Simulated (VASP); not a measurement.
# Al8C in VASP: notebook

Al8C is run at these levels: PBEsol; tasks: relaxation of the atoms.

All numbers are computed with VASP 6.6.1; they aren't measurements. Logs are shortened: lines on timing, memory, paths and dates and some standing lists are left out, and cuts for length are marked.

### Step 1. The cell of the first run

The cell holds a slab with vacuum, 9 atoms: a = 2.836 Å, b = 2.836 Å, c = 35.314 Å, α = 90.00°, β = 90.00°, γ = 120.00°.

### Step 2. Relaxation of the atoms, PBEsol

Input file INCAR:

```
SYSTEM = Al8C
PREC = Accurate ; ENCUT = 520
EDIFF = 1E-6 ; ISMEAR = 0
SIGMA = 0.1 ; LREAL = .False.
LASPH = .True. ; NELM = 60
ALGO = Normal ; ISIF = 2
LWAVE = .False. ; LCHARG = .False.
LDIPOL = .True. ; IDIPOL = 3
DIPOL = 0.5 0.5 0.504 ; GGA = PS
IBRION = 2 ; NSW = 90
EDIFFG = -0.03
```

Input file KPOINTS:

```
regular mesh
0
Gamma
  12 12 1
  0 0 0
```

Input file POSCAR:

```
Al8C
1.0
    2.8362844918      0.0000000000      0.0000000000
   -1.4181422459      2.4562944222      0.0000000000
    0.0000000000      0.0000000000     35.3137615486
Al C
8 1
Selective dynamics
Direct
    0.3333333333      0.6666666667      0.2406993655  F F F
    0.0000000000      0.0000000000      0.3066945262  F F F
    0.6666666667      0.3333333333      0.3726896867  F F F
    0.0000000000      0.0000000000      0.4386848473  F F F
    0.3333333333      0.6666666667      0.5041562487  T T T
    0.0000000000      0.0000000000      0.5704373690  T T T
    0.6666666667      0.3333333333      0.6367922388  T T T
    0.0000000000      0.0000000000      0.7041304568  T T T
    0.0000000000      0.0000000000      0.7601992502  T T T
```

Potentials or basis: VASP PAW PBE potentials, release 64 (Al, C).

The run is started by

```sh
> cat potpaw_PBE.64/Al/POTCAR potpaw_PBE.64/C/POTCAR > POTCAR
> mpirun -np 1 vasp_std > vasp.out
```

OUTCAR:

```text
SYSTEM = Al8C
   PREC = Accurate
   ENCUT = 520
   EDIFF = 1E-6
   ISMEAR = 0
   LREAL = .False.
   LASPH = .True.
   NELM = 60
   ISIF = 2
   GGA = PS
   IBRION = 2
   NSW = 90
   EDIFFG = -0.03

 ion  position               nearest neighbor table
   1  0.333  0.667  0.241-   2 2.85   2 2.85   2 2.85
   2  0.000  0.000  0.307-   3 2.85   3 2.85   3 2.85   1 2.85   1 2.85   1 2.85
   3  0.667  0.333  0.373-   2 2.85   2 2.85   2 2.85   4 2.85   4 2.85   4 2.85
   4  0.000  0.000  0.439-   5 2.83   5 2.83   5 2.83   3 2.85   3 2.85   3 2.85
   5  0.333  0.667  0.504-   4 2.83   4 2.83   4 2.83   6 2.86   6 2.86   6 2.86
   6  0.000  0.000  0.570-   5 2.86   5 2.86   5 2.86   7 2.86   7 2.86   7 2.86
   7  0.667  0.333  0.637-   6 2.86   6 2.86   6 2.86   8 2.89   8 2.89   8 2.89
   8  0.000  0.000  0.704-   9 1.98   7 2.89   7 2.89   7 2.89
   9  0.000  0.000  0.760-   8 1.98

  LATTYP: Found a hexagonal cell.
 ALAT       =     2.8362844918
 C/A-ratio  =    12.4507120674

  Lattice vectors:

 A1 = (   2.8362844918,   0.0000000000,   0.0000000000)
 A2 = (  -1.4181422459,   2.4562944222,   0.0000000000)
 A3 = (   0.0000000000,   0.0000000000,  35.3137615486)

Analysis of symmetry for initial positions (statically):
=====================================================================
 Subroutine PRICEL returns:
 Original cell was already a primitive cell.

 Routine SETGRP: Setting up the symmetry group for a
 hexagonal supercell.

 Subroutine GETGRP returns: Found  6 space group operations
 (whereof  6 operations were pure point group operations)
 out of a pool of 24 trial point group operations.

The static configuration has the point symmetry C_3v.

Analysis of symmetry for dynamics (positions and initial velocities):
=====================================================================
 Subroutine PRICEL returns:
 Original cell was already a primitive cell.

 Routine SETGRP: Setting up the symmetry group for a
 hexagonal supercell.

 Subroutine GETGRP returns: Found  6 space group operations
 (whereof  6 operations were pure point group operations)
 out of a pool of 24 trial point group operations.

The dynamic configuration has the point symmetry C_3v.

Analysis of constrained symmetry for selective dynamics:
=====================================================================
 Subroutine PRICEL returns:
[... 142 lines left out ...]
   GGA     = PS    functional components
   LHFCALC =     F    Hartree Fock is set to
   AEXX    =    0.0000 exact exchange contribution
   IVDW    =     0    specifies the selected vdW correction
   LEPSILON=     F    determine dielectric tensor
   LRPA    =     F    only Hartree local field effects (RPA)
 conjugate gradient relaxation of ions
 non-spin polarized calculation
 Gauss-broadening in eV      SIGMA  =   0.10
  energy-cutoff  :      520.00
  volume of cell :      246.02
 maximum number of plane-waves:      6671
 NGX is ok and might be reduce to    24
   NGX = 11   NGY = 11   NGZ =131

--------------------------------------- Ionic step        1  -------------------------------------------

 number of electron      28.0000000 magnetization

 Free energy of the ion-electron system (eV)
  ---------------------------------------------------
  ext. energy  EPLUGINS =         0.00000000
  ---------------------------------------------------
  free energy    TOTEN  =       -36.44999583 eV

  energy without entropy =      -36.43185238  energy(sigma->0) =      -36.44092411

------------------------ aborting loop EDIFF was not reached (unconverged)  ----------------------------

  FORCE on cell =-STRESS in cart. coord.  units (eV):
  Direction    XX          YY          ZZ          XY          YZ          ZX
  --------------------------------------------------------------------------------------
  -------------------------------------------------------------------------------------
  Total       -2.9569478     -2.9569478      0.0555519      0.0000000      0.0000000      0.0000000
  in kB      -19.2566195    -19.2566195      0.3617723      0.0000000      0.0000000      0.0000000
  external PRESSURE =     -12.7171556 kB  Pullay stress =       0.0000000 kB
[... 110 lines left out ...]
  FREE ENERGIE OF THE ION-ELECTRON SYSTEM (eV)
  ---------------------------------------------------
  free  energy   TOTEN  =       -36.4522594105 eV

  energy  without entropy=      -36.4339997851  energy(sigma->0) =      -36.44312960

[... ionic steps 4 to 8 ...]

--------------------------------------- Ionic step        9  -------------------------------------------

 number of electron      28.0000000 magnetization

------------------------ aborting loop because EDIFF is reached ----------------------------------------
[... 81 lines left out ...]
--------------------------------------- Ionic step       11  -------------------------------------------

 number of electron      28.0000000 magnetization

 dipolmoment           0.000000      0.000000      0.122344 electrons x Angstroem

 Free energy of the ion-electron system (eV)
  ---------------------------------------------------
  ext. energy  EPLUGINS =         0.00000000
  ---------------------------------------------------
  free energy    TOTEN  =       -36.45410007 eV

  energy without entropy =      -36.43602477  energy(sigma->0) =      -36.44506242

 E-fermi :   1.8479     XC(G=0):  -6.4044

 val. band max:        1.8428241852   @ k =   0.3333   0.2500   0.0000
 cond. band min:       1.8954720216   @ k =   0.2500   0.2500   0.0000
 fundamental gap:      0.0526478364
 Fermi energy:         1.8478874491

 k-point     1 :       0.0000    0.0000    0.0000
  band No.  band energies     occupation
      1      -9.5048      2.00000
      2      -9.1952      2.00000
      3      -8.8464      2.00000
      4      -8.3330      2.00000
      5      -7.6299      2.00000
      6      -6.7525      2.00000
[... 407 lines left out ...]
     18       1.2456      2.00000
     19       1.7077      1.95251

------------------------ aborting loop because EDIFF is reached ----------------------------------------

 vacuum level on the upper side and lower side of the slab       (xc-potential included)         1.557        -1.575

  FORCE on cell =-STRESS in cart. coord.  units (eV):
  Direction    XX          YY          ZZ          XY          YZ          ZX
  --------------------------------------------------------------------------------------
  -------------------------------------------------------------------------------------
  Total       -2.9153742     -2.9153742      0.0485020     -0.0000000      0.0000000      0.0000000
  in kB      -18.9858782    -18.9858782      0.3158613     -0.0000000      0.0000000      0.0000000
  external PRESSURE =     -12.5519650 kB  Pullay stress =       0.0000000 kB
[... 24 lines left out ...]
  FREE ENERGIE OF THE ION-ELECTRON SYSTEM (eV)
  ---------------------------------------------------
  free  energy   TOTEN  =       -36.4541000703 eV

  energy  without entropy=      -36.4360247748  energy(sigma->0) =      -36.44506242

 reached required accuracy - stopping structural energy minimisation

 vacuum level on the upper side and lower side of the slab         9.228         6.049
```

Wall time 23 min (1 thread of Intel Xeon Platinum 8259CL at 2.50GHz (Skylake/Cascade Lake), shared host); peak memory 0.45 GiB.

What came out:

```
Free energy               : -36.4541 eV
Energy gained by relaxing : 0.5 meV/atom
Ionic steps               : 11
```

The path:
| step | energy change (eV) | largest force on free atoms (eV/Å) | pressure (GPa) |
| --- | --- | --- | --- |
| 1 | 0.0000 | 0.1776 | -1.27 |
| 2 | -0.0018 | 0.0818 | -1.27 |
| 3 | -0.0023 | 0.0976 | -1.35 |
| 4 | -0.0014 | 0.1970 | -1.31 |
| 5 | -0.0022 | 0.1286 | -1.33 |
| 6 | -0.0031 | 0.0814 | -1.31 |
| 7 | -0.0034 | 0.0595 | -1.28 |
| 8 | -0.0037 | 0.0423 | -1.27 |
| 9 | -0.0039 | 0.0708 | -1.25 |
| 10 | -0.0040 | 0.0458 | -1.25 |
| 11 | -0.0041 | 0.0281 | -1.26 |

Final structure:
```xyz
9
Lattice="2.8363 0.0000 0.0000 -1.4181 2.4563 0.0000 0.0000 0.0000 35.3138" Properties=species:S:1:pos:R:3 pbc="T T T"
Al    0.0000    1.6375    8.5000
Al    0.0000    0.0000   10.8305
Al    1.4181    0.8188   13.1611
Al    0.0000    0.0000   15.4916
Al    0.0000    1.6375   17.8193
Al    0.0000    0.0000   20.1550
Al    1.4181    0.8188   22.5094
Al    2.8363    0.0000   24.8418
C     2.8363    0.0000   26.8278
```

Caveat: the highest band is partly filled, so the run has too few bands; the PAW data sets were made with another functional, which shifts forces and pressure a little.

### Step 3. Relaxation of the atoms, PBEsol

Input file INCAR:

```
PREC     = Accurate       # precision mode
ENCUT    = 520            # plane-wave cutoff, eV
EDIFF    = 1E-7           # SCF threshold, eV
ISMEAR   = 0              # smearing method
SIGMA    = 0.1            # smearing width, eV
LREAL    = F              # projectors in reciprocal space
LASPH    = T              # aspherical terms in the spheres
NELM     = 60             # most SCF steps
ALGO     = Normal         # electronic algorithm
ISIF     = 2              # what is computed and relaxed
LWAVE    = F              # write WAVECAR
LCHARG   = F              # write CHGCAR
LDIPOL   = T            
IDIPOL   = 3            
DIPOL    = 0.5 0.5 0.501
GGA      = PS             # functional
IBRION   = 2              # ionic algorithm
NSW      = 90             # ionic steps
EDIFFG   = -0.03          # ionic threshold
```

Input file KPOINTS:

```
Automatic mesh
0
Gamma
  12 12 1
```

Edit POSCAR of step 2 so:

```diff
@@ -17,2 +17,2 @@
     0.0000000000      0.0000000000      0.7041304568  T T T
-    0.0000000000      0.0000000000      0.7601992502  T T T
+    0.3333333333      0.6666666667      0.7352797865  T T T
```

Potentials or basis: VASP PAW PBE potentials, release 64 (Al, C).

The run is started by

```sh
> cat potpaw_PBE.64/Al/POTCAR potpaw_PBE.64/C/POTCAR > POTCAR
> mpirun -np 1 vasp_std > vasp.out
```

OUTCAR:

```text
PREC = Accurate
   ENCUT = 520
   EDIFF = 1E-7
   ISMEAR = 0
   LREAL = F
   LASPH = T
   NELM = 60
   ISIF = 2
   GGA = PS
   IBRION = 2
   NSW = 90
   EDIFFG = -0.03

 ion  position               nearest neighbor table
   1  0.333  0.667  0.241-   2 2.85   2 2.85   2 2.85
   2  0.000  0.000  0.307-   3 2.85   3 2.85   3 2.85   1 2.85   1 2.85   1 2.85
   3  0.667  0.333  0.373-   2 2.85   2 2.85   2 2.85   4 2.85   4 2.85   4 2.85
   4  0.000  0.000  0.439-   5 2.83   5 2.83   5 2.83   3 2.85   3 2.85   3 2.85
   5  0.333  0.667  0.504-   4 2.83   4 2.83   4 2.83   6 2.86   6 2.86   6 2.86
   6  0.000  0.000  0.570-   5 2.86   5 2.86   5 2.86   7 2.86   7 2.86   7 2.86
   7  0.667  0.333  0.637-   6 2.86   6 2.86   6 2.86   8 2.89   8 2.89   8 2.89
   8  0.000  0.000  0.704-   9 1.97   9 1.97   9 1.97   7 2.89   7 2.89   7 2.89
   9  0.333  0.667  0.735-   8 1.97   8 1.97   8 1.97

  LATTYP: Found a hexagonal cell.
[... 437 lines left out ...]
 cond. band min:       1.8198293895   @ k =   0.3333   0.2500   0.0000
 fundamental gap:      0.0276074029
 Fermi energy:         1.8120605880

 k-point     1 :       0.0000    0.0000    0.0000
  band No.  band energies     occupation
      1     -11.1705      2.00000
      2      -9.2764      2.00000
      3      -8.9203      2.00000
      4      -8.3409      2.00000
      5      -7.5625      2.00000
      6      -6.5927      2.00000
[... 407 lines left out ...]
     18       1.4646      2.00000
     19       1.7922      1.22095

------------------------ aborting loop because EDIFF is reached ----------------------------------------

 vacuum level on the upper side and lower side of the slab       (xc-potential included)         1.257        -1.633

  FORCE on cell =-STRESS in cart. coord.  units (eV):
  Direction    XX          YY          ZZ          XY          YZ          ZX
  --------------------------------------------------------------------------------------
  -------------------------------------------------------------------------------------
  Total        1.1990495      1.1990495      0.5224632      0.0000000      0.0000000      0.0000000
  in kB        7.8086060      7.8086060      3.4024526      0.0000000      0.0000000      0.0000000
  external PRESSURE =       6.3398882 kB  Pullay stress =       0.0000000 kB
[... 24 lines left out ...]
  FREE ENERGIE OF THE ION-ELECTRON SYSTEM (eV)
  ---------------------------------------------------
  free  energy   TOTEN  =       -37.9314349561 eV

  energy  without entropy=      -37.9040442661  energy(sigma->0) =      -37.91773961

 reached required accuracy - stopping structural energy minimisation

 vacuum level on the upper side and lower side of the slab         8.781         5.853
```

OSZICAR:

```text
N       E                     dE             d eps       ncg     rms          rms(c)
DAV:   1     0.943737883363E+02    0.94374E+02   -0.98703E+03   722   0.112E+03
DAV:   2    -0.281615898494E+02   -0.12254E+03   -0.11761E+03   960   0.179E+02
DAV:   3    -0.406364549608E+02   -0.12475E+02   -0.11504E+02  1113   0.477E+01
[... 123 lines left out ...]
DAV:   8    -0.379314351633E+02    0.16205E-04   -0.19617E-04  1000   0.469E-02    0.105E-02
DAV:   9    -0.379314395436E+02   -0.43803E-05   -0.79008E-05  1016   0.313E-02    0.115E-02
DAV:  10    -0.379314347593E+02    0.47843E-05   -0.14909E-05  1001   0.148E-02    0.464E-03
DAV:  11    -0.379314349478E+02   -0.18852E-06   -0.10088E-06   920   0.552E-03    0.396E-03
DAV:  12    -0.379314349561E+02   -0.82784E-08   -0.43097E-08   499   0.139E-03
   6 F= -.37931435E+02 E0= -.37917740E+02  d E =-.178990E-02
```

Run time: 18 min. Hardware: 1 thread of Oxide Virtual Turin-like, shared host; peak memory 0.41 GiB.

What came out:

| Item | Value |
| --- | --- |
| Free energy | -37.9314 eV |
| Energy gained by relaxing | 1.2 meV/atom |
| Ionic steps | 6 |

Step by step:
```csv
step,energy change (eV),largest force on free atoms (eV/Å),pressure (GPa)
1,0.0000,0.1920,0.86
2,-0.0036,0.1469,0.81
3,-0.0092,0.0476,0.68
4,-0.0094,0.0608,0.65
5,-0.0100,0.0493,0.65
6,-0.0112,0.0223,0.63
```

Final structure:
```
CELL_PARAMETERS angstrom
2.83628 0.00000 0.00000
-1.41814 2.45629 0.00000
0.00000 0.00000 35.31376
ATOMIC_POSITIONS crystal
Al 0.33333 0.66667 0.24070
Al 0.00000 0.00000 0.30669
Al 0.66667 0.33333 0.37269
Al 0.00000 0.00000 0.43868
Al 0.33333 0.66667 0.50434
Al 0.00000 0.00000 0.56951
Al 0.66667 0.33333 0.63552
Al 0.00000 0.00000 0.70488
C 0.33333 0.66667 0.73673
```

Caveat: the highest band is partly filled, so the run has too few bands; the PAW data sets were made with another functional, which shifts forces and pressure a little.
